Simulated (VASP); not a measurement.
# Al3Ag (Pm-3m) in VASP: further runs, part 2 of 2

VASP 6.6.1. The steps go on from the part before.

## 5. Single point, PBEsol

This run uses another cell than the first one, of 17.00 Å³/atom.

Input file INCAR:

```
SYSTEM = Al3Ag
  PREC = Accurate
  ENCUT = 500
  EDIFF = 1E-6
  ISMEAR = 0
  SIGMA = 0.15
  LREAL = .False.
  LASPH = .True.
  NELM = 120
  ALGO = Normal
  ISIF = 2
  LWAVE = .False.
  LCHARG = .False.
  GGA = PS
  NBANDS = 18
  GGA_COMPAT = .False.
```

Input file KPOINTS:

```
Automatic mesh
0
Gamma
  6 6 6
  0 0 0
```

Input file POSCAR:

```
Al3Ag
1.0
    4.0815130000      0.0000000000      0.0000000000
    0.0000000000      4.0815130000      0.0000000000
    0.0000000000      0.0000000000      4.0815130000
Al Ag
3 1
Direct
    0.0000000000      0.5000000000      0.5000000000
    0.5000000000      0.0000000000      0.5000000000
    0.5000000000      0.5000000000      0.0000000000
    0.0000000000      0.0000000000      0.0000000000
```

Potentials or basis: VASP PAW PBE potentials, release 64 (Al, Ag).

The run is started by

```sh
$ cat potpaw_PBE.64/Al/POTCAR potpaw_PBE.64/Ag/POTCAR > POTCAR
$ mpirun -np 1 vasp_std > vasp.out
```

OUTCAR:

```text
SYSTEM = Al3Ag
   PREC = Accurate
   ENCUT = 500
   EDIFF = 1E-6
   ISMEAR = 0
   LREAL = .False.
   LASPH = .True.
   NELM = 120
   ISIF = 2
   GGA = PS

 ion  position               nearest neighbor table
   1  0.000  0.500  0.500-   2 2.89   3 2.89   4 2.89   3 2.89   4 2.89   2 2.89   4 2.89   4 2.89
                             2 2.89   3 2.89   3 2.89   2 2.89
   2  0.500  0.000  0.500-   1 2.89   3 2.89   4 2.89   3 2.89   4 2.89   1 2.89   3 2.89   3 2.89
                             1 2.89   4 2.89   4 2.89   1 2.89
   3  0.500  0.500  0.000-   1 2.89   2 2.89   4 2.89   1 2.89   2 2.89   2 2.89   4 2.89   2 2.89
                             1 2.89   4 2.89   1 2.89   4 2.89
   4  0.000  0.000  0.000-   1 2.89   2 2.89   3 2.89   1 2.89   2 2.89   1 2.89   3 2.89   1 2.89
                             2 2.89   3 2.89   2 2.89   3 2.89

  LATTYP: Found a simple cubic cell.
 ALAT       =     4.0815130000

  Lattice vectors:

 A1 = (   4.0815130000,   0.0000000000,   0.0000000000)
 A2 = (   0.0000000000,   4.0815130000,   0.0000000000)
 A3 = (   0.0000000000,   0.0000000000,   4.0815130000)

Analysis of symmetry for initial positions (statically):
=====================================================================
 Subroutine PRICEL returns:
 Original cell was already a primitive cell.

 Routine SETGRP: Setting up the symmetry group for a
 simple cubic supercell.

 Subroutine GETGRP returns: Found 48 space group operations
 (whereof 48 operations were pure point group operations)
 out of a pool of 48 trial point group operations.

The static configuration has the point symmetry O_h .

Analysis of symmetry for dynamics (positions and initial velocities):
=====================================================================
 Subroutine PRICEL returns:
 Original cell was already a primitive cell.

 Routine SETGRP: Setting up the symmetry group for a
 simple cubic supercell.

 Subroutine GETGRP returns: Found 48 space group operations
 (whereof 48 operations were pure point group operations)
 out of a pool of 48 trial point group operations.

The dynamic configuration has the point symmetry O_h .

 Subroutine INISYM returns: Found 48 space group operations
 (whereof 48 operations are pure point group operations),
 and found     1 'primitive' translations

----------------------------------------------------------------------------------------

                                     Primitive cell

  volume of cell :      67.9929

  direct lattice vectors                    reciprocal lattice vectors
     4.081513000  0.000000000  0.000000000     0.245007182  0.000000000  0.000000000
     0.000000000  4.081513000  0.000000000     0.000000000  0.245007182  0.000000000
     0.000000000  0.000000000  4.081513000     0.000000000  0.000000000  0.245007182

  length of vectors
     4.081513000  4.081513000  4.081513000     0.245007182  0.245007182  0.245007182

  position of ions in fractional coordinates (direct lattice)
     0.000000000  0.500000000  0.500000000
     0.500000000  0.000000000  0.500000000
     0.500000000  0.500000000  0.000000000
     0.000000000  0.000000000  0.000000000

  ion indices of the primitive-cell ions
   primitive index   ion index
                 1           1
                 2           2
                 3           3
                 4           4

----------------------------------------------------------------------------------------

 KPOINTS: Automatic mesh

Automatic generation of k-mesh.
 Grid dimensions read from file:
 generate k-points for:    6    6    6

 Generating k-lattice:

  Cartesian coordinates                     Fractional coordinates (reciprocal lattice)
     0.040834530  0.000000000  0.000000000     0.166666667  0.000000000  0.000000000
     0.000000000  0.040834530  0.000000000     0.000000000  0.166666667  0.000000000
     0.000000000  0.000000000  0.040834530     0.000000000  0.000000000  0.166666667

  Length of vectors
     0.040834530  0.040834530  0.040834530

  Shift w.r.t. Gamma in fractional coordinates (k-lattice)
     0.000000000  0.000000000  0.000000000

 Subroutine IBZKPT returns following result:
 ===========================================

 Found     20 irreducible k-points:

 Following reciprocal coordinates:
            Coordinates               Weight
  0.000000  0.000000  0.000000      1.000000
  0.166667  0.000000  0.000000      6.000000
  0.333333  0.000000  0.000000      6.000000
  0.500000  0.000000  0.000000      3.000000
  0.166667  0.166667  0.000000     12.000000
  0.333333  0.166667  0.000000     24.000000
[... 12 lines left out ...]
  0.500000  0.500000  0.333333      6.000000
  0.500000  0.500000  0.500000      1.000000
   k-points           NKPTS =     20   k-points in BZ     NKDIM =     20   number of bands    NBANDS=     18
   number of dos      NEDOS =    301   number of ions     NIONS =      4
   total plane-waves  NPLWV =  27000
   dimension x,y,z NGX =    30 NGY =   30 NGZ =   30
   dimension x,y,z NGXF=    60 NGYF=   60 NGZF=   60
   ions per type =               3   1
   NGX,Y,Z   is equivalent  to a cutoff of  12.22, 12.22, 12.22 a.u.
   NGXF,Y,Z  is equivalent  to a cutoff of  24.44, 24.44, 24.44 a.u.
 SYSTEM =  Al3Ag
   PREC   = accura    normal or accurate (medium, high low for compatibility)
   ISTART =      0    job   : 0-new  1-cont  2-samecut
   ICHARG =      2    charge: 1-file 2-atom 10-const
   ISPIN  =      1    spin polarized calculation?
   LNONCOLLINEAR =      F non collinear calculations
   LSORBIT =      F    spin-orbit coupling
   LASPH  =      T    aspherical Exc in radial PAW
   ENCUT  =  500.0 eV  36.75 Ry    6.06 a.u.   7.44  7.44  7.44*2*pi/ulx,y,z
   NELM   =    120;   NELMIN=  2; NELMDL= -5     # of ELM steps
   EDIFF  = 0.1E-05   stopping-criterion for ELM
   LREAL  =      F    real-space projection
[... 7 lines left out ...]
   TEBEG  =    0.0;   TEEND  =   0.0 temperature during run
   PSTRESS=    0.0 pullay stress
   NELECT =      20.0000    total number of electrons
   NUPDOWN=      -1.0000    fix difference up-down
   EMIN   =  10.00;   EMAX   =-10.00  energy-range for DOS
   EFERMI =   0.00;   METHOD = LEGACY
   ISMEAR =     0;   SIGMA  =   0.15  broadening in eV -4-tet -1-fermi 0-gaus
   EFERMI_NEDOS =   21; number of points for ismear=-14 and -15
   IALGO  =     38    algorithm
   IMIX   =      4    mixing-type and parameters
     AMIX     =   0.40;   BMIX     =  1.00
     AMIX_MAG =   1.60;   BMIX_MAG =  1.00
  volume/ion in A,a.u.               =      17.00       114.71
  Fermi-wavevector in a.u.,A,eV,Ry     =   1.088755  2.057449 16.128186  1.185388
  Thomas-Fermi vector in A             =   2.224944
   LORBIT       =      0    0 simple, 1 ext, 2 COOP (PROOUT), +10 PAW based schemes
   GGA     = PS    functional components
   LHFCALC =     F    Hartree Fock is set to
   AEXX    =    0.0000 exact exchange contribution
   IVDW    =     0    specifies the selected vdW correction
   LEPSILON=     F    determine dielectric tensor
   LRPA    =     F    only Hartree local field effects (RPA)
 non-spin polarized calculation
 Gauss-broadening in eV      SIGMA  =   0.15
  energy-cutoff  :      500.00
  volume of cell :       67.99
 maximum number of plane-waves:      1755
 NGX is ok and might be reduce to    30
   NGX = 15   NGY = 15   NGZ = 15

 number of electron      19.9999999 magnetization

 Free energy of the ion-electron system (eV)
  ---------------------------------------------------
  ext. energy  EPLUGINS =         0.00000000
  ---------------------------------------------------
  free energy    TOTEN  =       -15.43135097 eV

  energy without entropy =      -15.41162432  energy(sigma->0) =      -15.42148764

 E-fermi :   8.2545     XC(G=0): -10.7233

 val. band max:        8.2025634716   @ k =   0.3333   0.1667   0.0000
 cond. band min:       8.2566414397   @ k =   0.1667   0.0000   0.0000
 fundamental gap:      0.0540779682
 Fermi energy:         8.2544773363

 k-point     1 :       0.0000    0.0000    0.0000
  band No.  band energies     occupation
      1      -2.4550      2.00000
      2       2.0101      2.00000
      3       2.0101      2.00000
      4       2.7086      2.00000
      5       2.7086      2.00000
      6       2.7086      2.00000
[... 397 lines left out ...]
      5       2.9872      2.00000
      6       3.5395      2.00000
[... 10 lines left out ...]
     17      19.0752      0.00000
     18      19.0789      0.00000

------------------------ aborting loop because EDIFF is reached ----------------------------------------

  FORCE on cell =-STRESS in cart. coord.  units (eV):
  Direction    XX          YY          ZZ          XY          YZ          ZX
  --------------------------------------------------------------------------------------
  -------------------------------------------------------------------------------------
  Total       -1.3313307     -1.3313307     -1.3313307      0.0000000      0.0000000     -0.0000000
  in kB      -31.3713335    -31.3713335    -31.3713335      0.0000000      0.0000000     -0.0000000
  external PRESSURE =     -31.3713335 kB  Pullay stress =       0.0000000 kB

 VOLUME and BASIS-vectors are now :
 -----------------------------------------------------------------------------
  energy-cutoff  :      500.00
  volume of cell :       67.99
      direct lattice vectors                 reciprocal lattice vectors
     4.081513000  0.000000000  0.000000000     0.245007182  0.000000000  0.000000000
     0.000000000  4.081513000  0.000000000     0.000000000  0.245007182  0.000000000
     0.000000000  0.000000000  4.081513000     0.000000000  0.000000000  0.245007182

 POSITION                                       TOTAL-FORCE (eV/Angst)
 -----------------------------------------------------------------------------------
      0.00000      2.04076      2.04076         0.000000      0.000000      0.000000
      2.04076      0.00000      2.04076         0.000000      0.000000      0.000000
      2.04076      2.04076      0.00000         0.000000      0.000000      0.000000
      0.00000      0.00000      0.00000         0.000000      0.000000      0.000000
 -----------------------------------------------------------------------------------
    total drift:                                0.000000     -0.000000      0.000000

  FREE ENERGIE OF THE ION-ELECTRON SYSTEM (eV)
  ---------------------------------------------------
  free  energy   TOTEN  =       -15.4313509680 eV

  energy  without entropy=      -15.4116243180  energy(sigma->0) =      -15.42148764
```

OSZICAR:

```text
N       E                     dE             d eps       ncg     rms          rms(c)
DAV:   1     0.593061131503E+02    0.59306E+02   -0.80652E+03   720   0.914E+02
DAV:   2    -0.146592022959E+02   -0.73965E+02   -0.69321E+02   804   0.172E+02
DAV:   3    -0.166232277366E+02   -0.19640E+01   -0.19434E+01   926   0.269E+01
DAV:   4    -0.166352851275E+02   -0.12057E-01   -0.12053E-01   846   0.237E+00
DAV:   5    -0.166354349552E+02   -0.14983E-03   -0.14983E-03   880   0.275E-01    0.813E+00
DAV:   6    -0.156127637994E+02    0.10227E+01   -0.65773E+00   754   0.305E+01    0.720E+00
DAV:   7    -0.154646808133E+02    0.14808E+00   -0.56510E-01   792   0.936E+00    0.288E+00
DAV:   8    -0.154371193825E+02    0.27561E-01   -0.69507E-02   774   0.237E+00    0.540E-01
DAV:   9    -0.154313652976E+02    0.57541E-02   -0.13904E-02   794   0.149E+00    0.113E-01
DAV:  10    -0.154313508901E+02    0.14407E-04   -0.58552E-04   852   0.151E-01    0.629E-02
DAV:  11    -0.154313509680E+02   -0.77942E-07   -0.73379E-06   824   0.214E-02
   1 F= -.15431351E+02 E0= -.15421488E+02  d E =-.197267E-01
```

Run time: 8 s. Hardware: 1 thread of Intel Xeon 6975P-C (Granite Rapids), shared host; peak memory 0.17 GiB.

Results:

```yaml
Free_energy: -15.4314 eV
Pressure: -3.1 GPa
Band_gap_on_the_k_mesh: zero (bands 10 and 11 overlap by 4.49 eV)
```

Levels at points of the mesh, in eV from the Fermi level:
```
           k point  band 8  band 9  band 10  band 11  band 12  band 13
(0.00, 0.00, 0.00)   -2.43   -2.43    -0.33     0.22     0.22     5.16
(0.50, 0.00, 0.00)    0.14    0.14     0.28     0.28     0.68     0.71
(0.50, 0.50, 0.00)   -4.41   -4.18     0.99     2.89     2.89     2.98
(0.50, 0.50, 0.50)   -3.83   -3.83    -2.38    -2.38    -2.38    -2.10
```

Caveat: the cell stands under tension; the PAW data sets were made with another functional, which shifts forces and pressure a little.

## 6. The runs side by side

| cell | gap on the mesh (eV) | pressure (GPa) |
| --- | --- | --- |
| a = 3.970 Å, 4 atoms | none | 4.9 |
| a = 4.008 Å, 4 atoms | none | 1.8 |
| a = 4.045 Å, 4 atoms | none | -0.9 |
| a = 4.082 Å, 4 atoms | none | -3.1 |

Alike in all rows: task single point; level PBEsol; potentials or basis VASP PAW PBE potentials, release 64 (Al, Ag); no spin polarisation; k mesh 6 × 6 × 6; cutoff (eV) 500; smearing gaussian 0.15 eV.

Caveats: the PAW data sets were made with another functional, which shifts forces and pressure a little; the cell stands under pressure (at least some runs); the cell stands under tension (at least some runs).

Absolute energies hang on the potentials; compare differences alone.
